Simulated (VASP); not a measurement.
## VASP 6.6.1 run: ScF$_{3}$

INCAR

```
ISIF = 2
EDIFF = 1E-7
NSW = 0
METAGGA = MS2
LWAVE = .FALSE.
LASPH = .TRUE.
IBRION = -1
ISMEAR = -1
SIGMA = 0.02
PREC = Accurate
ENCUT = 520
NBANDS = 17
NELM = 120
LREAL = .FALSE.
LCHARG = .FALSE.
```

KPOINTS

```
KPOINTS created by Atomic Simulation Environment
0
Gamma
6 6 6
0 0 0
```

POSCAR

```
Sc F
 1.0000000000000000
     4.1780510242000002    0.0000000000000000    0.0000000000000000
     0.0000000000000000    4.1780510242000002    0.0000000000000000
     0.0000000000000000    0.0000000000000000    4.0102491599999999
 Sc  F
   1   3
Cartesian
  0.0000000000000000  0.0000000000000000  0.0000000000000000
  2.0890255120999996  0.0000000000000000  0.0000000000000000
  0.0000000000000000  2.0890255120999996  0.0000000000000000
  0.0000000000000000  0.0000000000000000  2.0051245799999995
```

The recommended PBE PAW datasets give the neutral cell 32 valence electrons.

Command

```
mpirun -np 1 vasp_std
```

How does this run end, and what does it give?

It converged. Results: gap between bands v and c on the k mesh 6.43 eV; least direct gap on the k mesh 6.90 eV; pressure -4.1 GPa. Band v is the last that the valence electrons fill when counted band by band, and c is the next.

OSZICAR

```
N       E                     dE             d eps       ncg     rms          rms(c)
DAV:   1     0.465720519300E+03    0.46572E+03   -0.15390E+04  1360   0.182E+03
DAV:   2     0.101231049277E+02   -0.45560E+03   -0.45221E+03  2112   0.574E+02
DAV:   3    -0.504694482220E+02   -0.60593E+02   -0.59436E+02  1960   0.215E+02
DAV:   4    -0.533560493553E+02   -0.28866E+01   -0.28820E+01  1698   0.420E+01
DAV:   5    -0.534130854811E+02   -0.57036E-01   -0.56999E-01  1869   0.732E+00    0.152E+01
DAV:   6    -0.399874755928E+02    0.13426E+02   -0.21352E+01  2098   0.615E+01    0.622E+00
DAV:   7    -0.402928077427E+02   -0.30533E+00   -0.21381E+00  2119   0.193E+01    0.380E+00
DAV:   8    -0.403571304937E+02   -0.64323E-01   -0.12343E+00  1878   0.108E+01    0.185E+00
DAV:   9    -0.402913602202E+02    0.65770E-01   -0.49071E-01  2043   0.793E+00    0.262E-01
DAV:  10    -0.402891120387E+02    0.22482E-02   -0.15031E-02  2039   0.214E+00    0.259E-01
DAV:  11    -0.402892220181E+02   -0.10998E-03   -0.60722E-03  1689   0.824E-01    0.152E-01
DAV:  12    -0.402890666059E+02    0.15541E-03   -0.92316E-04  1764   0.290E-01    0.415E-02
DAV:  13    -0.402890187690E+02    0.47837E-04   -0.39130E-04  2063   0.186E-01    0.109E-02
DAV:  14    -0.402890223601E+02   -0.35911E-05   -0.45878E-05  2043   0.670E-02    0.101E-02
DAV:  15    -0.402890266493E+02   -0.42892E-05   -0.64825E-06  2031   0.246E-02    0.264E-03
DAV:  16    -0.402890278369E+02   -0.11876E-05   -0.74738E-07  1858   0.102E-02    0.544E-04
DAV:  17    -0.402890286764E+02   -0.83953E-06   -0.40135E-08   794   0.222E-03    0.280E-04
DAV:  18    -0.402890288548E+02   -0.17839E-06   -0.90536E-09   795   0.207E-03    0.192E-04
DAV:  19    -0.402890287881E+02    0.66758E-07   -0.29872E-09   788   0.679E-04
   1 F= -.40289029E+02 E0= -.40289029E+02  d E =-.448458E-11
```

On sound settings PBE gives a gap of 5.74 eV on its mesh and a pressure of -2.8 GPa for the intended cell.

Time and hardware: the VASP run behind this (4 atoms in its input) needed 1.8 min of wall time on one MPI rank of Intel Xeon Platinum 8488C. The host was shared with other jobs, which can slow a run.
